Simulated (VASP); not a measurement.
# ZrSe2 in VASP: single point with HSE06

Aim: the single point of ZrSe2 with HSE06.

All numbers are computed with VASP 6.6.1; they aren't measurements. Logs are shortened: lines on timing, memory, paths and dates and some standing lists are left out, and cuts for length are marked.

### 1 The cell of the first run

The cell holds a slab with vacuum, 3 atoms: a = 3.801 Å, b = 3.801 Å, c = 18.160 Å, α = 90.00°, β = 90.00°, γ = 120.00°.

### 2 Single point, HSE06

POSCAR

```
ZrSe2
1.0
    3.8009539186      0.0000000000      0.0000000000
   -1.9004769593      3.2917226521      0.0000000000
    0.0000000000      0.0000000000     18.1600000000
Zr Se
1 2
Direct
    0.3333333333      0.6666666667      0.5000000000
    0.0000000000      0.0000000000      0.5870583617
    0.6666666667      0.3333333333      0.4129416383
```

INCAR.step1

```
ALGO = Normal ; EDIFF = 1E-5
ENCUT = 400 ; GGA = PE
GGA_COMPAT = False ; ISIF = 2
ISMEAR = 0 ; LASPH = True
LREAL = False ; LUSENCCL = False
LWAVE = True ; NBANDS = 19
NELM = 120 ; NELMDL = -8
PREC = Accurate ; SIGMA = 0.01
```

INCAR.step2

```
ALGO = Normal ; EDIFF = 1E-6
ENCUT = 400 ; GGA = PE
GGA_COMPAT = False ; HFSCREEN = 0.2079
ISIF = 2 ; ISMEAR = 0
ISTART = 1 ; LASPH = True
LCHARG = True ; LELF = True
LHFCALC = True ; LREAL = False
LUSENCCL = False ; LVHAR = True
LWAVE = False ; NBANDS = 19
NELM = 120 ; PREC = Accurate
PRECFOCK = Normal ; SIGMA = 0.01
```

KPOINTS

```
k-points
0
Gamma
  5 5 1
```

Potentials or basis: VASP PAW PBE potentials, release 64 (Zr_sv, Se).

Started as:

```console
$ cat potpaw_PBE.64/Zr_sv/POTCAR potpaw_PBE.64/Se/POTCAR > POTCAR
$ cp INCAR.step1 INCAR
$ mpirun -np 1 vasp_std > vasp.out
$ cp INCAR.step2 INCAR
$ mpirun -np 1 vasp_std > vasp.out
```

OUTCAR:

```text
EDIFF = 1E-6
   ENCUT = 400
   GGA = PE
   HFSCREEN = 0.2079
   ISIF = 2
   ISMEAR = 0
   ISTART = 1
   LASPH = True
   LHFCALC = True
   LREAL = False
   NELM = 120
   PREC = Accurate
   PRECFOCK = Normal

 ion  position               nearest neighbor table
   1  0.333  0.667  0.500-   3 2.70   3 2.70   2 2.70   2 2.70   2 2.70   3 2.70
   2  0.000  0.000  0.587-   1 2.70   1 2.70   1 2.70
   3  0.667  0.333  0.413-   1 2.70   1 2.70   1 2.70

  LATTYP: Found a hexagonal cell.
 ALAT       =     3.8009539186
 C/A-ratio  =     4.7777480046

  Lattice vectors:

 A1 = (   3.8009539186,   0.0000000000,   0.0000000000)
 A2 = (  -1.9004769593,   3.2917226521,   0.0000000000)
 A3 = (   0.0000000000,   0.0000000000,  18.1600000000)

Analysis of symmetry for initial positions (statically):
=====================================================================
 Subroutine PRICEL returns:
 Original cell was already a primitive cell.

 Routine SETGRP: Setting up the symmetry group for a
 hexagonal supercell.

 Subroutine GETGRP returns: Found 12 space group operations
 (whereof  6 operations were pure point group operations)
 out of a pool of 24 trial point group operations.

The static configuration has the point symmetry C_3v.
 The point group associated with its full space group is D_3d.

Analysis of symmetry for dynamics (positions and initial velocities):
=====================================================================
 Subroutine PRICEL returns:
 Original cell was already a primitive cell.

 Routine SETGRP: Setting up the symmetry group for a
 hexagonal supercell.

 Subroutine GETGRP returns: Found 12 space group operations
 (whereof  6 operations were pure point group operations)
 out of a pool of 24 trial point group operations.

The dynamic configuration has the point symmetry C_3v.
 The point group associated with its full space group is D_3d.

 Subroutine INISYM returns: Found 12 space group operations
 (whereof  6 operations are pure point group operations),
 and found     1 'primitive' translations

----------------------------------------------------------------------------------------

                                     Primitive cell

  volume of cell :     227.2122

  direct lattice vectors                    reciprocal lattice vectors
     3.800953919  0.000000000  0.000000000     0.263091850  0.151896151 -0.000000000
    -1.900476959  3.291722652  0.000000000     0.000000000  0.303792301  0.000000000
     0.000000000  0.000000000 18.160000000     0.000000000 -0.000000000  0.055066079

  length of vectors
     3.800953919  3.800953919 18.160000000     0.303792301  0.303792301  0.055066079

  position of ions in fractional coordinates (direct lattice)
     0.333333333  0.666666667  0.500000000
     0.000000000  0.000000000  0.587058362
     0.666666667  0.333333333  0.412941638

  ion indices of the primitive-cell ions
   primitive index   ion index
                 1           1
                 2           2
                 3           3

----------------------------------------------------------------------------------------

 KPOINTS: k-points

Automatic generation of k-mesh.
 Grid dimensions read from file:
 generate k-points for:    5    5    1

 Generating k-lattice:

  Cartesian coordinates                     Fractional coordinates (reciprocal lattice)
     0.052618370  0.030379230 -0.000000000     0.200000000  0.000000000  0.000000000
     0.000000000  0.060758460  0.000000000     0.000000000  0.200000000  0.000000000
     0.000000000 -0.000000000  0.055066079     0.000000000  0.000000000  1.000000000

  Length of vectors
     0.060758460  0.060758460  0.055066079

  Shift w.r.t. Gamma in fractional coordinates (k-lattice)
     0.000000000  0.000000000  0.000000000

 Subroutine IBZKPT returns following result:
 ===========================================

 Found      5 irreducible k-points:

 Following reciprocal coordinates:
            Coordinates               Weight
  0.000000  0.000000  0.000000      1.000000
  0.200000  0.000000  0.000000      6.000000
  0.400000  0.000000  0.000000      6.000000
  0.200000  0.200000  0.000000      6.000000
  0.400000  0.200000  0.000000      6.000000
   k-points           NKPTS =      5   k-points in BZ     NKDIM =     25   number of bands    NBANDS=     19
   number of dos      NEDOS =    301   number of ions     NIONS =      3
   total plane-waves  NPLWV =  94080
   dimension x,y,z NGX =    28 NGY =   28 NGZ =  120
   dimension x,y,z NGXF=    56 NGYF=   56 NGZF=  240
   ions per type =               1   2
   NGX,Y,Z   is equivalent  to a cutoff of  12.25, 12.25, 10.99 a.u.
   NGXF,Y,Z  is equivalent  to a cutoff of  24.49, 24.49, 21.97 a.u.
 SYSTEM =  unknown system
   PREC   = accura    normal or accurate (medium, high low for compatibility)
   ISTART =      1    job   : 0-new  1-cont  2-samecut
   ICHARG =      0    charge: 1-file 2-atom 10-const
   ISPIN  =      1    spin polarized calculation?
   LNONCOLLINEAR =      F non collinear calculations
   LSORBIT =      F    spin-orbit coupling
   LASPH  =      T    aspherical Exc in radial PAW
   ENCUT  =  400.0 eV  29.40 Ry    5.42 a.u.   6.20  6.20 29.61*2*pi/ulx,y,z
   NELM   =    120;   NELMIN=  2; NELMDL=  0     # of ELM steps
   EDIFF  = 0.1E-05   stopping-criterion for ELM
   LREAL  =      F    real-space projection
   EDIFFG = 0.1E-04   stopping-criterion for IOM
   NSW    =      0    number of steps for IOM
   IBRION =     -1    ionic relax: 0-MD 1-quasi-New 2-CG
   NFREE  =      0    steps in history (QN), initial steepest desc. (CG)
   ISIF   =      2    stress and relaxation
   ISYM   =      3    0-nonsym 1-usesym 2-fastsym
   POTIM  = 0.5000    time-step for ionic-motion
   TEBEG  =    0.0;   TEEND  =   0.0 temperature during run
   PSTRESS=    0.0 pullay stress
   NELECT =      24.0000    total number of electrons
   NUPDOWN=      -1.0000    fix difference up-down
   EMIN   =  10.00;   EMAX   =-10.00  energy-range for DOS
   EFERMI =   0.00;   METHOD = LEGACY
   ISMEAR =     0;   SIGMA  =   0.01  broadening in eV -4-tet -1-fermi 0-gaus
   EFERMI_NEDOS =   21; number of points for ismear=-14 and -15
   IALGO  =     38    algorithm
   IMIX   =      1    mixing-type and parameters
     AMIX     =   0.40;   BMIX     =  1.00
     AMIX_MAG =   1.60;   BMIX_MAG =  1.00
  volume/ion in A,a.u.               =      75.74       511.10
  Fermi-wavevector in a.u.,A,eV,Ry     =   0.773870  1.462402  8.148186  0.598875
  Thomas-Fermi vector in A             =   1.875806
   LORBIT       =      0    0 simple, 1 ext, 2 COOP (PROOUT), +10 PAW based schemes
   GGA     = PE    functional components
   LHFCALC =     T    Hartree Fock is set to
   PRECFOCK=normal    Normal, Fast or Accurate (Low or Medium for compatibility)
   ENCUT4O =  -1.0   cutoff for four orbital integrals eV
   NKREDX  =     1    reduce k-point grid by
   NKREDY  =     1    reduce k-point grid by
   NKREDZ  =     1    reduce k-point grid by
   AEXX    =    0.2500 exact exchange contribution
   HFSCREEN=    0.2079 screening length (either q_TF or 0.3 A-1)
   HFSCREENC=   0.2079 screening length for correlation (either q_TF or 0.3 A-1)
   ENCUTFOCK=  -1.0 apply spherical cutoff to Coloumb kernel
   IVDW    =     0    specifies the selected vdW correction
   LEPSILON=     F    determine dielectric tensor
   LRPA    =     F    only Hartree local field effects (RPA)
 non-spin polarized calculation
 Gauss-broadening in eV      SIGMA  =   0.01
  energy-cutoff  :      400.00
  volume of cell :      227.21
 maximum number of plane-waves:      4136
 NGX is ok and might be reduce to    28
  NGX = 20; NGY = 20; NGZ = 90

 number of electron      23.9999997 magnetization

 Free energy of the ion-electron system (eV)
  ---------------------------------------------------
  ext. energy  EPLUGINS =         0.00000000
  ---------------------------------------------------
  free energy    TOTEN  =       -23.31848321 eV

  energy without entropy =      -23.31848321  energy(sigma->0) =      -23.31848321

 E-fermi :  -2.7111     XC(G=0):  -3.1117

 val. band max:       -2.8103928942   @ k =   0.0000   0.0000   0.0000
 cond. band min:      -1.5505612265   @ k =   0.4000   0.0000   0.0000
 fundamental gap:      1.2598316677
 Fermi energy:        -2.7110842281

 k-point     1 :       0.0000    0.0000    0.0000
  band No.  band energies     occupation
      1     -55.8358      2.00000
      2     -32.4709      2.00000
      3     -32.3403      2.00000
      4     -32.3403      2.00000
      5     -16.9742      2.00000
      6     -15.9647      2.00000
[... 11 lines left out ...]
     18       2.5460      0.00000
     19       3.2703      0.00000

 k-point     2 :       0.2000    0.0000    0.0000
  band No.  band energies     occupation
      1     -55.8311      2.00000
      2     -32.4550      2.00000
      3     -32.4141      2.00000
      4     -32.3566      2.00000
      5     -16.6135      2.00000
      6     -15.9512      2.00000
[... 11 lines left out ...]
     18       3.5239      0.00000
     19       3.9476      0.00000

 k-point     3 :       0.4000    0.0000    0.0000
  band No.  band energies     occupation
      1     -55.8234      2.00000
      2     -32.5320      2.00000
      3     -32.4280      2.00000
      4     -32.3826      2.00000
      5     -16.1000      2.00000
      6     -15.7727      2.00000
[... 11 lines left out ...]
     18       3.6907      0.00000
     19       4.3895      0.00000

 k-point     4 :       0.2000    0.2000    0.0000
  band No.  band energies     occupation
      1     -55.8249      2.00000
      2     -32.4899      2.00000
      3     -32.4342      2.00000
      4     -32.3969      2.00000
      5     -16.1023      2.00000
      6     -15.9189      2.00000
[... 11 lines left out ...]
     18       4.6006      0.00000
     19       4.8807      0.00000

 k-point     5 :       0.4000    0.2000    0.0000
  band No.  band energies     occupation
      1     -55.8211      2.00000
      2     -32.5254      2.00000
      3     -32.4336      2.00000
      4     -32.4205      2.00000
      5     -15.9252      2.00000
      6     -15.7188      2.00000
[... 11 lines left out ...]
     18       4.8416      0.00000
     19       5.0754      0.00000

------------------------ aborting loop because EDIFF is reached ----------------------------------------

  FORCE on cell =-STRESS in cart. coord.  units (eV):
  Direction    XX          YY          ZZ          XY          YZ          ZX
  --------------------------------------------------------------------------------------
  -------------------------------------------------------------------------------------
  Total       -0.4564538     -0.4564538     -0.9051744     -0.0000000     -0.0000000      0.0000000
  in kB       -3.2186649     -3.2186649     -6.3827989     -0.0000000     -0.0000000      0.0000000
  external PRESSURE =      -4.2733762 kB  Pullay stress =       0.0000000 kB

 VOLUME and BASIS-vectors are now :
 -----------------------------------------------------------------------------
  energy-cutoff  :      400.00
  volume of cell :      227.21
      direct lattice vectors                 reciprocal lattice vectors
     3.800953919  0.000000000  0.000000000     0.263091850  0.151896151 -0.000000000
    -1.900476959  3.291722652  0.000000000     0.000000000  0.303792301  0.000000000
     0.000000000  0.000000000 18.160000000     0.000000000 -0.000000000  0.055066079

 POSITION                                       TOTAL-FORCE (eV/Angst)
 -----------------------------------------------------------------------------------
     -0.00000      2.19448      9.08000         0.000000     -0.000000      0.000000
      0.00000      0.00000     10.66098        -0.000000      0.000000     -0.266966
      1.90048      1.09724      7.49902         0.000000     -0.000000      0.266966
 -----------------------------------------------------------------------------------
    total drift:                               -0.000000     -0.000000     -0.000001

  FREE ENERGIE OF THE ION-ELECTRON SYSTEM (eV)
  ---------------------------------------------------
  free  energy   TOTEN  =       -23.3184832100 eV

  energy  without entropy=      -23.3184832100  energy(sigma->0) =      -23.31848321
```

It took 5.1 min on 1 × NVIDIA H100 80GB with 1 thread of AMD EPYC 7R13 (Zen 3), shared host; peak memory 1.3 GiB.

What came out:

| Quantity | Value |
| --- | --- |
| Free energy | -23.3185 eV |
| Largest force | 0.267 eV/Å |
| Band gap on the k mesh | 1.26 eV (least direct gap 1.89 eV) |

Forces in eV/Å, atoms in the order of the input:
```
Zr   0.000  0.000  0.000
Se   0.000  0.000 -0.267
Se   0.000  0.000  0.267
```

Caveat: the PAW data sets were made with another functional, which shifts forces and pressure a little.
